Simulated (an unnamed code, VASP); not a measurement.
# Cross-check of MgTe between VASP and the unnamed code

One calculation is typed for both programs; each brings its own data sets and cutoff. How far apart do they land?

Program: the unnamed code. Level of theory: plane waves, with VASP 6.6.1 beside it; zone-centre phonons at LDA. Results are calculated unless marked as measured.

### Step 1. The structure

Symmetry: P6_3mc, No. 186, hexagonal system. The conventional cell has a = 4.464 Å, b = 4.464 Å, c = 7.258 Å, α = 90.00°, β = 90.00°, γ = 120.00°. Nearest to Te lie 4 Mg at 2.73 Å. Mg has 4 Te at 2.73 Å nearest. Farther neighbours and most contacts between anions are not listed.

As a file:

```cif
data_structure
_symmetry_space_group_name_H-M 'P6_3mc'
_symmetry_Int_Tables_number 186
_cell_length_a 4.4639
_cell_length_b 4.4639
_cell_length_c 7.2581
_cell_angle_alpha 90.000
_cell_angle_beta 90.000
_cell_angle_gamma 120.000
_cell_volume 125.25
loop_
_atom_site_label
_atom_site_type_symbol
_atom_site_symmetry_multiplicity
_atom_site_Wyckoff_symbol
_atom_site_fract_x
_atom_site_fract_y
_atom_site_fract_z
_atom_site_occupancy
Te1 Te 2 b 0.66667 0.33333 0.88082 1
Mg1 Mg 2 b 0.66667 0.33333 0.50418 1
```

### Step 2. VASP: zone-centre phonons, LDA

Second derivatives magnify differences that forces hide, and they need a tight electronic threshold.

Lines of VASP's logs that name or quote its potential files are left out.

Input file INCAR:

```
SYSTEM = MgTe
PREC = Accurate
ENCUT = 500
EDIFF = 1E-08
NELM = 100
ISMEAR = 0
SIGMA = 0.03
LREAL = .FALSE.
ALGO = Normal
GGA = CA
NBANDS = 14
LORBIT = 11
LWAVE = .FALSE.
LCHARG = .FALSE.
KPAR = 8
IBRION = 8
LEPSILON = .TRUE.
LPEAD = .TRUE.
ISIF = 2
```

Input file POSCAR:

```
MgTe
1.0
    4.4639256220      0.0000000000      0.0000000000
   -2.2319628110      3.8658729892      0.0000000000
    0.0000000000      0.0000000000      7.2581461857
Te Mg
2 2
Direct
    0.6666666667      0.3333333333      0.8808217095
    0.3333333333      0.6666666667      0.3808217095
    0.6666666667      0.3333333333      0.5041782905
    0.3333333333      0.6666666667      0.0041782905
```

Input file KPOINTS:

```
Automatic mesh
0
Gamma
10 10 6
0 0 0
```

Potentials, in the order of the species: Te and Mg (LDA family, release 64).

On the command line:

```sh
$ mpirun -np 8 vasp_std
```

Numbers of over 12 decimals in the logs are rounded to 6 here.

The program printed:

```text
[banner, memory and clock lines left out]
running    8 mpi-ranks, on    1 nodes
 distrk:  each k-point on    1 cores,    8 groups
 distr:  one band on    1 cores,    1 groups

 POSCAR found type information on POSCAR TeMg
 POSCAR found :  2 types and       4 ions
|                                                                             |
|           W    W    AA    RRRRR   N    N  II  N    N   GGGG   !!!           |
|           W    W   A  A   R    R  NN   N  II  NN   N  G    G  !!!           |
|           W    W  A    A  R    R  N N  N  II  N N  N  G       !!!           |
|           W WW W  AAAAAA  RRRRR   N  N N  II  N  N N  G  GGG   !            |
|           WW  WW  A    A  R   R   N   NN  II  N   NN  G    G                |
|           W    W  A    A  R    R  N    N  II  N    N   GGGG   !!!           |
|                                                                             |
|     For optimal performance we recommend to set                             |
|       NCORE = 2 up to number-of-cores-per-socket                            |
|     NCORE specifies how many cores store one orbital (NPAR=cpu/NCORE).      |
|     This setting can greatly improve the performance of VASP for DFT.       |
|     The default, NCORE=1 might be grossly inefficient on modern             |
|     multi-core architectures or massively parallel machines. Do your        |
|     Unfortunately you need to use the default for GW and RPA                |
|     calculations (for HF NCORE is supported but not extensively tested      |
|     yet).                                                                   |
|                                                                             |

 LDA part: xc-table for (Slater(with rela. corr.)+CA(PZ))
 , standard interpolation
 POSCAR, INCAR and KPOINTS ok, starting setup
 FFT: planning ... GRIDC
 FFT: planning ... GRID_SOFT
 FFT: planning ... GRID
 WAVECAR not read
 entering main loop
       N       E                     dE             d eps       ncg     rms          rms(c)
DAV:   1     0.549985701643E+02    0.54999E+02   -0.52306E+03  1568   0.852E+02
DAV:   2    -0.103977837833E+02   -0.65396E+02   -0.59401E+02  2232   0.122E+02
DAV:   3    -0.149802418822E+02   -0.45825E+01   -0.45620E+01  2066   0.362E+01
DAV:   4    -0.150685247176E+02   -0.88283E-01   -0.88275E-01  2054   0.614E+00
DAV:   5    -0.150697285503E+02   -0.12038E-02   -0.12038E-02  2144   0.682E-01    0.432E+00
DAV:   6    -0.146871569362E+02    0.38257E+00   -0.47100E-01  1646   0.298E+00    0.286E+00
DAV:   7    -0.146076414417E+02    0.79515E-01   -0.30648E-01  1904   0.240E+00    0.114E+00
DAV:   8    -0.146048094385E+02    0.28320E-02   -0.15037E-02  1646   0.637E-01    0.172E-01
DAV:   9    -0.146048495076E+02   -0.40069E-04   -0.36906E-04  2150   0.126E-01    0.798E-02
DAV:  10    -0.146048731885E+02   -0.23681E-04   -0.38088E-05  1738   0.356E-02    0.193E-02
DAV:  11    -0.146048728790E+02    0.30956E-06   -0.52253E-06  2128   0.117E-02    0.140E-02
DAV:  12    -0.146048727507E+02    0.12827E-06   -0.59615E-07  1898   0.390E-03    0.226E-03
DAV:  13    -0.146048727122E+02    0.38513E-07   -0.30624E-07  2048   0.232E-03    0.133E-03
DAV:  14    -0.146048727104E+02    0.18255E-08   -0.99085E-09  1246   0.598E-04
   1 F= -.14604873E+02 E0= -.14604873E+02  d E =-.691633E-13
 Linear response reoptimize wavefunctions to high precision
DAV:   1    -0.146048727095E+02    0.91813E-09   -0.47741E-09  1826   0.347E-04
DAV:   2    -0.146048727095E+02   -0.12392E-10   -0.75170E-11   928   0.636E-05
 Linear response to external field (no local field effect), progress :
  Direction:   1
       N       E                     dE             d eps       ncg     rms          rms(c)
RMM:   1    -0.147215189776E+01   -0.14722E+01   -0.40161E+00  1253   0.393E+00
RMM:   2    -0.148876592340E+01   -0.16614E-01   -0.27817E-02  1344   0.793E-01
RMM:   3    -0.148908574312E+01   -0.31982E-03   -0.53325E-04  1344   0.132E-01
RMM:   4    -0.148909279414E+01   -0.70510E-05   -0.21612E-05  1344   0.235E-02
RMM:   5    -0.148909293048E+01   -0.13634E-06   -0.97098E-07  1345   0.569E-03
RMM:   6    -0.148909293982E+01   -0.93383E-08   -0.58625E-08  1337   0.115E-03
 change of polarisation eV/A/(eV/A) component  1 :     2.978    -1.259    -0.320
 dielectric tensor                  component  1 :     5.303    -1.818    -0.462
 Linear response to external field (no local field effect), progress :
  Direction:   2
       N       E                     dE             d eps       ncg     rms          rms(c)
RMM:   1    -0.211520452628E+01   -0.21152E+01   -0.63806E+00  1247   0.433E+00
RMM:   2    -0.213382499610E+01   -0.18620E-01   -0.35673E-02  1344   0.844E-01
RMM:   3    -0.213423574209E+01   -0.41075E-03   -0.67498E-04  1344   0.139E-01
[...]
RMM:   5    -0.173349450916E+01   -0.28087E-01   -0.35547E-03  7681   0.336E-01    0.332E-02
RMM:   6    -0.173815036386E+01   -0.46559E-02   -0.29256E-04  9438   0.804E-02    0.163E-02
RMM:   7    -0.173919236055E+01   -0.10420E-02   -0.11730E-05  8936   0.182E-02    0.860E-03
RMM:   8    -0.173924711661E+01   -0.54756E-04   -0.25427E-06  9710   0.106E-02    0.201E-03
RMM:   9    -0.173920485566E+01    0.42261E-04    0.56167E-06  9097   0.304E-03    0.422E-04
RMM:  10    -0.173923197421E+01   -0.27119E-04    0.17522E-06  9710   0.937E-04    0.298E-04
[...]
RMM:   7    -0.178595122285E+01   -0.13401E-02   -0.83014E-06  2836   0.156E-02    0.647E-03
RMM:   8    -0.178589425894E+01    0.56964E-04   -0.23159E-06  3048   0.712E-03    0.246E-03
RMM:   9    -0.178586009313E+01    0.34166E-04   -0.14908E-06  2899   0.240E-03    0.440E-04
RMM:  10    -0.178589502037E+01   -0.34927E-04   -0.11249E-06  3112   0.808E-04    0.382E-04
RMM:  11    -0.178588556763E+01    0.94527E-05   -0.38574E-07  2892   0.204E-04    0.914E-05
RMM:  12    -0.178588572649E+01   -0.15886E-06   -0.18701E-07  1909   0.474E-05    0.260E-05
RMM:  13    -0.178588535929E+01    0.36720E-06    0.93839E-09  1518   0.426E-05    0.730E-06
 change of polarisation eV/A/(eV/A) component  3 :    -0.311    -0.321     3.267
 dielectric tensor                  component  3 :    -0.450    -0.464     5.720
 Linear response DOF=           4
 Linear response progress:
  Degree of freedom:   1/  4
       N       E                     dE             d eps       ncg     rms          rms(c)
RMM:   1    -0.507626011480E-01   -0.50763E-01    0.81127E-02 18392   0.108E+00
RMM:   2    -0.512395249102E-01   -0.47692E-03   -0.14446E-03 13911   0.238E-01    0.646E-02
RMM:   3    -0.514609031077E-01   -0.22138E-03   -0.15107E-04 15050   0.611E-02    0.394E-02
RMM:   4    -0.518085151563E-01   -0.34761E-03   -0.71851E-05 14691   0.361E-02    0.855E-03
RMM:   5    -0.518124693221E-01   -0.39542E-05   -0.99403E-07 15470   0.657E-03    0.809E-03
RMM:   6    -0.518038384792E-01    0.86308E-05   -0.35971E-07 14439   0.315E-03    0.126E-03
RMM:   7    -0.518133095844E-01   -0.94711E-05   -0.15146E-07 16174   0.982E-04    0.513E-04
RMM:   8    -0.518136502989E-01   -0.34071E-06   -0.10172E-07 14746   0.254E-04    0.349E-04
RMM:   9    -0.518128470669E-01    0.80323E-06    0.39231E-08 16067   0.968E-05    0.644E-05
RMM:  10    -0.518128127722E-01    0.34295E-07   -0.10357E-07 16776   0.266E-05    0.507E-05
RMM:  11    -0.518128459179E-01   -0.33146E-07   -0.38192E-08 17212   0.883E-06    0.217E-05
RMM:  12    -0.518128579144E-01   -0.11996E-07    0.67976E-09 15914   0.370E-06    0.127E-06
RMM:  13    -0.518128538200E-01    0.40944E-08   -0.41892E-09 10052   0.196E-06    0.295E-06
 first order change of Fermi-energy  -0.18403E-04
 force on displaced ion       1 direction 1 :  -5.167  -0.000   0.000
 Born effective charge ion    1 direction 1 :  -1.838   0.000  -0.000
 Linear response progress:
  Degree of freedom:   2/  4
       N       E                     dE             d eps       ncg     rms          rms(c)
RMM:   1    -0.631583774594E-01   -0.63158E-01    0.91084E-02  4147   0.107E+00
RMM:   2    -0.632630885416E-01   -0.10471E-03   -0.15780E-03  3301   0.243E-01    0.613E-02
RMM:   3    -0.633743343058E-01   -0.11125E-03   -0.27230E-04  3517   0.699E-02    0.351E-02
RMM:   4    -0.635358694436E-01   -0.16154E-03   -0.78186E-05  3594   0.321E-02    0.116E-02
RMM:   5    -0.635548244788E-01   -0.18955E-04   -0.13446E-06  3640   0.769E-03    0.726E-03
RMM:   6    -0.635686064264E-01   -0.13782E-04    0.45449E-07  3808   0.334E-03    0.146E-03
RMM:   7    -0.635672859053E-01    0.13205E-05    0.17314E-07  3923   0.648E-04    0.408E-04
RMM:   8    -0.635669291131E-01    0.35679E-06    0.60432E-08  3907   0.241E-04    0.142E-04
RMM:   9    -0.635668154667E-01    0.11365E-06   -0.38394E-10  4005   0.582E-05    0.521E-05
RMM:  10    -0.635668470894E-01   -0.31623E-07    0.41312E-09  4023   0.298E-05    0.226E-05
RMM:  11    -0.635668121599E-01    0.34930E-07   -0.39523E-08  4031   0.122E-05    0.751E-06
RMM:  12    -0.635668243843E-01   -0.12224E-07   -0.33036E-09  3954   0.436E-06    0.171E-06
RMM:  13    -0.635668266523E-01   -0.22680E-08    0.79549E-09  3311   0.261E-06    0.446E-07
 first order change of Fermi-energy   0.16897E+00
 force on displaced ion       1 direction 3 :   0.000   0.000  -6.203
 Born effective charge ion    1 direction 3 :   0.000   0.000  -1.930
 Linear response progress:
  Degree of freedom:   3/  4
       N       E                     dE             d eps       ncg     rms          rms(c)
RMM:   1    -0.271316026376E-02   -0.27132E-02   -0.12267E-03 17999   0.362E-01
RMM:   2    -0.228704950796E-02    0.42611E-03   -0.24554E-04 13900   0.845E-02    0.447E-02
RMM:   3    -0.225244318832E-02    0.34606E-04   -0.15197E-05 14981   0.189E-02    0.264E-02
RMM:   4    -0.222377845426E-02    0.28665E-04   -0.12035E-05 14065   0.158E-02    0.251E-03
RMM:   5    -0.221862115099E-02    0.51573E-05   -0.65739E-07 15501   0.345E-03    0.117E-03
RMM:   6    -0.221592826916E-02    0.26929E-05    0.74944E-08 15016   0.132E-03    0.298E-04
RMM:   7    -0.221552530024E-02    0.40297E-06    0.74005E-08 15934   0.385E-04    0.955E-05
RMM:   8    -0.221550330215E-02    0.21998E-07   -0.44135E-08 16300   0.101E-04    0.238E-05
RMM:   9    -0.221553144018E-02   -0.28138E-07   -0.29634E-08 16099   0.336E-05    0.617E-06
RMM:  10    -0.221553507192E-02   -0.36317E-08   -0.50643E-09 16698   0.908E-06    0.187E-06
 first order change of Fermi-energy   0.42148E-06
 force on displaced ion       3 direction 1 :  -4.975   0.000   0.000
 Born effective charge ion    3 direction 1 :   1.838   0.000   0.000
 Linear response progress:
  Degree of freedom:   4/  4
       N       E                     dE             d eps       ncg     rms          rms(c)
RMM:   1    -0.426230805788E-02   -0.42623E-02   -0.23563E-03  4894   0.383E-01
RMM:   2    -0.320588123586E-02    0.10564E-02   -0.53582E-04  3336   0.110E-01    0.556E-02
RMM:   3    -0.310903956668E-02    0.96842E-04   -0.61824E-05  3532   0.292E-02    0.302E-02
RMM:   4    -0.302842982569E-02    0.80610E-04   -0.89748E-05  3648   0.269E-02    0.629E-03
RMM:   5    -0.301382174144E-02    0.14608E-04   -0.19052E-05  3655   0.106E-02    0.365E-03
RMM:   6    -0.301098553189E-02    0.28362E-05   -0.16736E-07  3743   0.319E-03    0.113E-03
RMM:   7    -0.301119321691E-02   -0.20769E-06    0.81742E-08  3688   0.112E-03    0.452E-04
RMM:   8    -0.301154376262E-02   -0.35055E-06    0.24201E-07  3819   0.301E-04    0.158E-04
RMM:   9    -0.301161947748E-02   -0.75715E-07   -0.20586E-08  3762   0.125E-04    0.224E-05
RMM:  10    -0.301166419949E-02   -0.44722E-07    0.43355E-08  3863   0.394E-05    0.103E-05
RMM:  11    -0.301166246133E-02    0.17382E-08   -0.19123E-08  3900   0.113E-05    0.295E-06
 first order change of Fermi-energy  -0.16912E+00
 force on displaced ion       3 direction 3 :  -0.000  -0.000  -5.809
 Born effective charge ion    3 direction 3 :   0.000  -0.000   1.930
 Born effective charges drift removed
 Linear response finished
```

(Continued in part 2 of 3.)

[Lines on the potential files, build, host, timing and source positions are cut from VASP's logs without a mark.]

[Logs are printed without paths, hosts, clocks, repeated set-up lines and the standing remarks that a program may print on its own settings, such as how far it seeks lower states.]

[Hosts, paths, dates, database ids (printed as entryN), source tags and the programs' standing remarks are cut or masked in the printed files.]
